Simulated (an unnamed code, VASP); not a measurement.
# Cross-check of TiO2 (Rutile) between VASP and the unnamed code, part 2 of 2

Aim: how closely do two programs agree when they are given the same cell, functional and k mesh? The cell is taken from a series of runs on this material, whose earlier steps may have relaxed, scaled, displaced or heated it; both programs get it as it stands.

VASP 6.6.1 and the unnamed code.

So far. Step 2 (VASP: single point, PBE, pair 1): The run ends at a pressure of -15.97 GPa, with forces up to 0.029 eV/Å.

## Step 5: unnamed code: single point, PBE, pair 2

Level of this step: the unnamed code beside VASP: Kohn-Sham DFT, plane waves, PBE (unnamed code).

With cell and atoms fixed, the geometry can't cause a difference; cores, projectors, grids and the points listed under the comparison can. The cell compared in this pair holds 63.30 Å³, against 70.15 Å³ for the pair before.

The cell is taken from a series of runs on this material, whose earlier steps may have relaxed, scaled, displaced or heated it; both programs get it as it stands.

The input, input.yaml:

```yaml
crystal:
  lattice:
    - [4.661083, 0.0, 0.0]
    - [0.0, 4.5922, 0.0]
    - [0.0, 0.0, 2.9574]
  atoms:
    - { symbol: Ti, position: [0.0, 0.0, 0.0] }
    - { symbol: Ti, position: [0.5, 0.5, 0.5] }
    - { symbol: O, position: [0.3078571225, 0.3015605465, 0.0] }
    - { symbol: O, position: [0.1921428775, 0.8015605465, 0.5] }
    - { symbol: O, position: [0.6921428775, 0.6984394535, 0.0] }
    - { symbol: O, position: [0.8078571225, 0.1984394535, 0.5] }
kpoints:
  mp_grid: { grid: [6, 6, 8] }
  band_path:
    path:
      - [0.0, 0.0, 0.0]
      - [0.0, 0.5, 0.0]
      - [0.5, 0.5, 0.0]
      - [0.0, 0.0, 0.5]
      - [0.0, 0.5, 0.5]
      - [0.5, 0.5, 0.5]
    npoints: 1
hamiltonian:
  xc: pbe
  pseudopotentials: { kind: paw, paw: { folder: soft_1 } }
scf:
  occupations: { method: fermi_dirac, width: 0.02 }
  n_extra_bands: 6
output:
  eigenvalues: true
  forces: true
  stress: true
```

Command:

```bash
dft run input.yaml --threads 3 --pin off --max-ram 92160MiB --backend cuda --events-out ev --progress --plain --runs-dir out --devices 1 --max-vram 13GiB
```

Numbers of over 12 decimals in the logs are rounded to 6 here.

What it wrote:

```text
[...]
GPUs: using 1 of 1 available (devices: 1).
[...]
GPU FFT provider: cuFFT
GPU libraries: cuBLAS 13.8.2, cuFFT 12.4.0, cuSOLVER 12.3.4
Crystal: 6 atoms, lattice volume = 63.302 Å³
Basis set: ecut = 420 eV, 1225 PW (Γ), exchange–correlation on 64×64×40 points (8 copies of the dense FFT grid, shifted against one another)
[...]
k-point 0: bands = [... 20 lower, 8.1679, 8.3777, 8.4283, 8.8240, 10.7029, 10.9817, 11.2520, 11.3296, ... 2 higher]
  k-point 1: bands = [... 20 lower, 7.5455, 8.0729, 8.1238, 8.7571, 11.0658, 11.1263, 11.1493, 11.5176, ... 2 higher]
  k-point 2: bands = [... 20 lower, 7.0859, 7.3487, 7.4023, 8.4030, 11.0523, 11.3729, 11.6604, 11.9331, ... 2 higher]
  k-point 79: bands = [... 20 lower, 7.5988, 7.5988, 8.1640, 8.1640, 11.4150, 11.4150, 12.0212, 12.0212, ... 2 higher]
[key lines of the parts left out:]
SCF converged after 8 iterations
Free energy (F): -7277.314176 eV
Fermi energy:    9.755414 eV
P = ⅓ Tr σ = 1.9651 GPa (19.651 kbar)
```

The job ended after 13 s (1 × NVIDIA H100 80GB HBM3 (shared by up to 6 runs) with 3 threads of AMD EPYC 7R13 (Zen 3), shared host; peak memory 0.94 GiB).

## Step 6: VASP: single point, PBE, pair 2

The same cell, functional, mesh and smearing now go to VASP, with its own data sets.

The input, INCAR:

```
SYSTEM = TiO2
PREC = Accurate
ENCUT = 600
EDIFF = 1E-06
NELM = 120
ISMEAR = -1
SIGMA = 0.02
LREAL = .FALSE.
ALGO = Normal
GGA = PE
NBANDS = 30
LASPH = .TRUE.
LORBIT = 11
LWAVE = .FALSE.
LCHARG = .FALSE.
ISIF = 2
GGA_COMPAT = .FALSE.
EFERMI = MIDGAP
KPAR = 2
```

The input, POSCAR:

```
TiO2
1.0
    4.6610830000      0.0000000000      0.0000000000
    0.0000000000      4.5922000000      0.0000000000
    0.0000000000      0.0000000000      2.9574000000
Ti O
2 4
Direct
    0.0000000000      0.0000000000      0.0000000000
    0.5000000000      0.5000000000      0.5000000000
    0.3078571225      0.3015605465      0.0000000000
    0.1921428775      0.8015605465      0.5000000000
    0.6921428775      0.6984394535      0.0000000000
    0.8078571225      0.1984394535      0.5000000000
```

The input, KPOINTS:

```
Automatic mesh
0
Gamma
6 6 8
0 0 0
```

PAW data sets: Ti_sv and O (PBE family, release 64).

Command:

```bash
mpirun -np 2 vasp_std
```

What it wrote:

```text
[... set-up lines as in an earlier step ...]
 entering main loop
       N       E                     dE             d eps       ncg     rms          rms(c)
DAV:   1     0.709919635395E+03    0.70992E+03   -0.26917E+04  4800   0.208E+03
DAV:   2     0.507174414291E+02   -0.65920E+03   -0.62536E+03  5156   0.587E+02
DAV:   3    -0.657825036977E+02   -0.11650E+03   -0.11356E+03  7206   0.215E+02
DAV:   4    -0.710303512708E+02   -0.52478E+01   -0.52405E+01  6726   0.473E+01
[...]
DAV:  14    -0.536761993731E+02   -0.74457E-05   -0.31331E-05  7242   0.441E-02    0.174E-02
DAV:  15    -0.536761961783E+02    0.31947E-05   -0.19237E-05  6202   0.441E-02    0.175E-03
DAV:  16    -0.536761961830E+02   -0.46530E-08   -0.67640E-07  2610   0.933E-03
   1 F= -.53676196E+02 E0= -.53676196E+02  d E =-.132066E-21
```

OUTCAR, selected parts (step 6):

```text
  Total        0.6323799      1.1272893      1.0830511     -0.0000000      0.0000000      0.0000000
  in kB       16.0055628     28.5317418     27.4120700     -0.0000000      0.0000000      0.0000000
  external PRESSURE =      23.9831249 kB  Pullay stress =       0.0000000 kB

 POSITION                                       TOTAL-FORCE (eV/Angst)
 -----------------------------------------------------------------------------------
      0.00000      0.00000      0.00000         0.000000     -0.000000      0.000000
      2.33054      2.29610      1.47870         0.000000     -0.000000      0.000000
      1.43495      1.38483      0.00000        -0.016061     -0.017762     -0.000000
      0.89559      3.68093      1.47870         0.016061     -0.017762     -0.000000
      3.22614      3.20737      0.00000         0.016061      0.017762      0.000000
      3.76549      0.91127      1.47870        -0.016061      0.017762      0.000000
 -----------------------------------------------------------------------------------
    total drift:                                0.000000      0.000000     -0.000000

  FREE ENERGIE OF THE ION-ELECTRON SYSTEM (eV)
  ---------------------------------------------------
  free  energy   TOTEN  =       -53.6761961830 eV

  energy  without entropy=      -53.6761961830  energy(sigma->0) =      -53.67619618

[... 3 further parts left out ...]
[key lines of the parts left out:]
E-fermi :   5.6020
```

The run ends at a pressure of 2.40 GPa, with forces up to 0.024 eV/Å.

## Step 7: Side by side

The two programs side by side:

| quantity | unnamed code | VASP | difference |
| --- | --- | --- | --- |
| pressure (GPa) | 1.97 | 2.40 | -0.43 |
| gap on the k mesh (eV) | 1.879 | 1.850 | +0.029 |

The largest component of a force difference here is 18 meV/Å. A gap on the mesh is an upper bound, since the band edges may lie between its points.

## Step 8: Results

```yaml
r_m_s_force_difference_single_point_pbe_pair_1: 13 meV/Å
difference_in_gap_on_the_k_mesh_single_point_pbe_pair_2: 0.029 eV
r_m_s_force_difference_single_point_pbe_pair_2: 12 meV/Å
```

**Reading.** The r.m.s. force difference is 13 meV/Å (single point, PBE, pair 1), beyond the 12 meV/Å picked in this series as the mark of a large difference. What causes the difference of the single point, PBE, pair 1 pair stays open here. 1 further pair of this series is not shown here. How closely two codes agree says nothing of how well the functional describes the real material.

[Lines on the potential files, build, host, timing and source positions are cut from VASP's logs without a mark.]

[Logs are printed without paths, hosts, clocks, repeated set-up lines and the standing remarks that a program may print on its own settings, such as how far it seeks lower states.]

[Hosts, paths, dates, database ids (printed as entryN), source tags and the programs' standing remarks are cut or masked in the printed files.]

[VASP runs that did not converge can be left out without a line of their own.]
